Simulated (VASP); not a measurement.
# GaFe3 (Pm-3m) in VASP: notebook

GaFe3 is run at these levels: r2SCAN; tasks: single point.

All numbers are computed with VASP 6.6.1; they aren't measurements. Logs are shortened: lines on timing, memory, paths and dates and some standing lists are left out, and cuts for length are marked.

## 1. The cell of the first run

The structure is cubic, space group Pm-3m (No. 221). Conventional cell: a = 3.701 Å, b = 3.701 Å, c = 3.701 Å, α = 90.00°, β = 90.00°, γ = 90.00°. Within 3.5 Å of Ga (site symmetry m-3m) lie 12 Fe at 2.62 Å. Within 3.5 Å of Fe (site symmetry 4/mmm) lie 4 Ga at 2.62 Å and 8 Fe at 2.62 Å.

## 2. Single point, r2SCAN, collinear spin, ferromagnetic start

Contents of POSCAR:

```
GaFe3
1.0
    3.7010000000      0.0000000000      0.0000000000
    0.0000000000      3.7010000000      0.0000000000
    0.0000000000      0.0000000000      3.7010000000
Ga Fe
1 3
Direct
    0.0000000000      0.0000000000      0.0000000000
    0.0000000000      0.5000000000      0.5000000000
    0.5000000000      0.0000000000      0.5000000000
    0.5000000000      0.5000000000      0.0000000000
```

Contents of INCAR.step1:

```
SYSTEM = GaFe3
PREC     = Accurate       ! precision mode
ENCUT    = 520            ! plane-wave cutoff, eV
ISMEAR   = -1             ! smearing method
SIGMA    = 0.05           ! smearing width, eV
LREAL    = .FALSE.        ! projectors in reciprocal space
LASPH    = .TRUE.         ! aspherical terms in the spheres
NELM     = 150            ! most SCF steps
ISPIN    = 2              ! spin polarisation
MAGMOM   = 0 3.5 3.5 3.5  ! initial moments
LMAXMIX  = 4              ! l up to which the mixer works
NBANDS   = 30             ! bands
GGA      = PE             ! functional
ALGO     = Normal         ! electronic algorithm
EDIFF    = 1E-4           ! SCF threshold, eV
LWAVE    = .TRUE.         ! write WAVECAR
LCHARG   = .FALSE.        ! write CHGCAR
```

Contents of INCAR.step2:

```
SYSTEM = GaFe3
PREC     = Accurate       ! precision mode
ENCUT    = 520            ! plane-wave cutoff, eV
EDIFF    = 1E-7           ! SCF threshold, eV
ISMEAR   = -1             ! smearing method
SIGMA    = 0.05           ! smearing width, eV
LREAL    = .FALSE.        ! projectors in reciprocal space
LASPH    = .TRUE.         ! aspherical terms in the spheres
NELM     = 150            ! most SCF steps
ALGO     = Normal         ! electronic algorithm
ISIF     = 2              ! what is computed and relaxed
LWAVE    = .FALSE.        ! write WAVECAR
LCHARG   = .TRUE.         ! write CHGCAR
ISPIN    = 2              ! spin polarisation
MAGMOM   = 0 3.5 3.5 3.5  ! initial moments
LORBIT   = 11             ! projections on sites
LMAXMIX  = 4              ! l up to which the mixer works
METAGGA  = R2SCAN         ! meta-GGA
LMIXTAU  = .TRUE.       
LELF     = .TRUE.         ! ELF
LVHAR    = .TRUE.       
NBANDS   = 30             ! bands
ISTART   = 1
```

Contents of KPOINTS:

```
regular mesh
0
G
  7 7 7
  0 0 0
```

Potentials or basis: VASP PAW PBE potentials, release 64 (Ga_d, Fe).

The run is started by

```sh
$ cat potpaw_PBE.64/Ga_d/POTCAR potpaw_PBE.64/Fe/POTCAR > POTCAR
$ cp INCAR.step1 INCAR
$ mpirun -np 1 vasp_std > vasp.out
$ cp INCAR.step2 INCAR
$ mpirun -np 1 vasp_std > vasp.out
```

OUTCAR:

```text
SYSTEM = GaFe3
   PREC = Accurate
   ENCUT = 520
   EDIFF = 1E-7
   ISMEAR = -1
   LREAL = .FALSE.
   LASPH = .TRUE.
   NELM = 150
   ISIF = 2
   ISPIN = 2
   LORBIT = 11
   METAGGA = R2SCAN
   ISTART = 1

 ion  position               nearest neighbor table
   1  0.000  0.000  0.000-   2 2.62   3 2.62   4 2.62   2 2.62   3 2.62   2 2.62   4 2.62   2 2.62
                             3 2.62   4 2.62   3 2.62   4 2.62
   2  0.000  0.500  0.500-   1 2.62   3 2.62   4 2.62   1 2.62   4 2.62   1 2.62   3 2.62   1 2.62
                             3 2.62   4 2.62   4 2.62   3 2.62
   3  0.500  0.000  0.500-   1 2.62   2 2.62   4 2.62   1 2.62   4 2.62   2 2.62   4 2.62   4 2.62
                             1 2.62   2 2.62   1 2.62   2 2.62
   4  0.500  0.500  0.000-   1 2.62   2 2.62   3 2.62   2 2.62   3 2.62   1 2.62   3 2.62   3 2.62
                             1 2.62   2 2.62   2 2.62   1 2.62

  LATTYP: Found a simple cubic cell.
 ALAT       =     3.7010000000

  Lattice vectors:

 A1 = (   3.7010000000,   0.0000000000,   0.0000000000)
 A2 = (   0.0000000000,   3.7010000000,   0.0000000000)
 A3 = (   0.0000000000,   0.0000000000,   3.7010000000)

Analysis of symmetry for initial positions (statically):
=====================================================================
 Subroutine PRICEL returns:
 Original cell was already a primitive cell.

 Routine SETGRP: Setting up the symmetry group for a
 simple cubic supercell.

 Subroutine GETGRP returns: Found 48 space group operations
 (whereof 48 operations were pure point group operations)
 out of a pool of 48 trial point group operations.

The static configuration has the point symmetry O_h .

Analysis of symmetry for dynamics (positions and initial velocities):
=====================================================================
 Subroutine PRICEL returns:
 Original cell was already a primitive cell.

 Routine SETGRP: Setting up the symmetry group for a
 simple cubic supercell.

 Subroutine GETGRP returns: Found 48 space group operations
 (whereof 48 operations were pure point group operations)
 out of a pool of 48 trial point group operations.

The dynamic configuration has the point symmetry O_h .

Analysis of structural, dynamic, and magnetic symmetry:
=====================================================================
 Subroutine PRICEL returns:
 Original cell was already a primitive cell.
[... 130 lines left out ...]
  Thomas-Fermi vector in A             =   2.588801
   LORBIT       =     11    0 simple, 1 ext, 2 COOP (PROOUT), +10 PAW based schemes
   METAGGA = R2SCAN    functional components
   LHFCALC =     F    Hartree Fock is set to
   AEXX    =    0.0000 exact exchange contribution
   IVDW    =     0    specifies the selected vdW correction
   LEPSILON=     F    determine dielectric tensor
   LRPA    =     F    only Hartree local field effects (RPA)
 spin polarized calculation
  energy-cutoff  :      520.00
  volume of cell :       50.69
 maximum number of plane-waves:      1378
 NGX is ok and might be reduce to    28
   NGX = 13   NGY = 13   NGZ = 13

 number of electron      37.0000018 magnetization       7.4267468

 Free energy of the ion-electron system (eV)
  ---------------------------------------------------
  ext. energy  EPLUGINS =         0.00000000
  ---------------------------------------------------
  free energy    TOTEN  =       -55.00761161 eV

  energy without entropy =      -54.99219002  energy(sigma->0) =      -54.99990081

 E-fermi :   6.2169     XC(G=0): -13.8346

 val. band max:        6.2083013068   @ k =   0.1429   0.0000   0.0000
 cond. band min:       6.2172889052   @ k =   0.0000   0.0000   0.0000
 fundamental gap:      0.0089875984
 Fermi energy:         6.2169201628

 spin component 1

 k-point     1 :       0.0000    0.0000    0.0000
  band No.  band energies     occupation
      1      -8.9202      1.00000
      2      -8.9202      1.00000
      3      -8.8833      1.00000
      4      -8.8833      1.00000
      5      -8.8833      1.00000
      6      -4.3652      1.00000
[... 649 lines left out ...]
     29      23.3442      0.00000
     30      23.3447      0.00000
 Fermi energy:         6.2169201628

 spin component 2

 k-point     1 :       0.0000    0.0000    0.0000
  band No.  band energies     occupation
      1      -8.9622      1.00000
      2      -8.9622      1.00000
      3      -8.9073      1.00000
      4      -8.9073      1.00000
      5      -8.9073      1.00000
      6      -4.8715      1.00000
[... 649 lines left out ...]
     29      23.4490      0.00000
     30      23.4491      0.00000

------------------------ aborting loop because EDIFF is reached ----------------------------------------

  FORCE on cell =-STRESS in cart. coord.  units (eV):
  Direction    XX          YY          ZZ          XY          YZ          ZX
  --------------------------------------------------------------------------------------
  -------------------------------------------------------------------------------------
  Total       -2.3024988     -2.3024988     -2.3024988     -0.0000000      0.0000000     -0.0000000
  in kB      -72.7700611    -72.7700611    -72.7700611     -0.0000000      0.0000000     -0.0000000
  external PRESSURE =     -72.7700611 kB  Pullay stress =       0.0000000 kB

 VOLUME and BASIS-vectors are now :
 -----------------------------------------------------------------------------
  energy-cutoff  :      520.00
  volume of cell :       50.69
      direct lattice vectors                 reciprocal lattice vectors
     3.701000000  0.000000000  0.000000000     0.270197244  0.000000000  0.000000000
     0.000000000  3.701000000  0.000000000     0.000000000  0.270197244  0.000000000
     0.000000000  0.000000000  3.701000000     0.000000000  0.000000000  0.270197244

 POSITION                                       TOTAL-FORCE (eV/Angst)
 -----------------------------------------------------------------------------------
      0.00000      0.00000      0.00000         0.000000      0.000000      0.000000
      0.00000      1.85050      1.85050         0.000000      0.000000      0.000000
      1.85050      0.00000      1.85050         0.000000      0.000000      0.000000
      1.85050      1.85050      0.00000         0.000000      0.000000      0.000000
 -----------------------------------------------------------------------------------
    total drift:                               -0.000000      0.000000      0.000000

  FREE ENERGIE OF THE ION-ELECTRON SYSTEM (eV)
  ---------------------------------------------------
  free  energy   TOTEN  =       -55.0076116098 eV

  energy  without entropy=      -54.9921900161  energy(sigma->0) =      -54.99990081

 total charge

# of ion       s       p       d       tot
------------------------------------------
    1        0.865   0.905  10.010  11.780
    2        0.432   0.496   6.180   7.109
    3        0.432   0.496   6.180   7.109
    4        0.432   0.496   6.180   7.109
--------------------------------------------------
tot          2.162   2.394  28.550  33.106

 magnetization (x)

# of ion       s       p       d       tot
------------------------------------------
    1       -0.017  -0.207   0.001  -0.222
    2        0.002  -0.050   2.675   2.628
    3        0.002  -0.050   2.675   2.628
    4        0.002  -0.050   2.675   2.628
--------------------------------------------------
tot         -0.009  -0.357   8.027   7.661
```

It took 5.3 min on 1 thread of Intel Xeon 8259CL, shared host; peak memory 0.21 GiB.

Results:

```yaml
Free_energy: -55.0076 eV
Pressure: -7.3 GPa
Net_moment: 7.43 μB per cell
Site_moments: Ga -0.22; Fe +2.63 μB
Valence_electrons_inside_the_program's_atomic_spheres: Ga 11.78; Fe 7.11
```

Caveat: the cell stands under tension; the PAW data sets were made with another functional, which shifts forces and pressure a little.

## 3. Single point, r2SCAN, collinear spin, ferromagnetic start

POSCAR is that of step 2.

Contents of INCAR.step1:

```
PREC = Accurate ; ENCUT = 520
ISMEAR = -1 ; SIGMA = 0.05
LREAL = False ; LASPH = True
NELM = 150 ; ISPIN = 2
MAGMOM = 0 3.5 3.5 3.5 ; LMAXMIX = 4
NBANDS = 30 ; GGA = PE
ALGO = Normal ; EDIFF = 1E-4
LWAVE = True ; LCHARG = False
```

Contents of INCAR.step2:

```
PREC = Accurate ; ENCUT = 520
EDIFF = 1E-6 ; ISMEAR = -1
SIGMA = 0.05 ; LREAL = False
LASPH = True ; NELM = 150
ALGO = Normal ; ISIF = 2
LWAVE = False ; LCHARG = False
ISPIN = 2 ; MAGMOM = 0 3.5 3.5 3.5
LORBIT = 11 ; LMAXMIX = 4
METAGGA = R2SCAN ; LMIXTAU = True
NBANDS = 30 ; ISTART = 1
```

Contents of KPOINTS:

```
Automatic mesh
0
Gamma
  7 7 7
```

Potentials or basis: VASP PAW PBE potentials, release 64 (Ga_d, Fe).

The run is started by

```sh
$ cat potpaw_PBE.64/Ga_d/POTCAR potpaw_PBE.64/Fe/POTCAR > POTCAR
$ cp INCAR.step1 INCAR
$ mpirun -np 1 vasp_std > vasp.out
$ cp INCAR.step2 INCAR
$ mpirun -np 1 vasp_std > vasp.out
```

Run time: 5.4 min. Hardware: 1 thread of Intel Xeon 8259CL, shared host; peak memory 0.21 GiB.

It converged, with:

```yaml
Free_energy: -55.0076 eV
Pressure: -7.3 GPa
Net_moment: 7.43 μB per cell
Site_moments: Ga -0.22; Fe +2.63 μB
Valence_electrons_inside_the_program's_atomic_spheres: Ga 11.78; Fe 7.11
```

Levels at points of the mesh, in eV from the Fermi level:
Spin up:
| k point | band 18 | band 19 | band 20 | band 21 | band 22 | band 23 | band 24 | band 25 | band 26 | band 27 |
| --- | --- | --- | --- | --- | --- | --- | --- | --- | --- | --- |
| (0.00, 0.00, 0.00) | -1.56 | -0.95 | -0.95 | -0.95 | 0.37 | 0.37 | 0.37 | 4.91 | 6.93 | 6.93 |
Spin down:
```
           k point  band 13  band 14  band 15  band 16  band 17  band 18
(0.00, 0.00, 0.00)     0.00     0.00     0.00     1.21     1.21     1.21
```

Caveat: the cell stands under tension; the PAW data sets were made with another functional, which shifts forces and pressure a little.
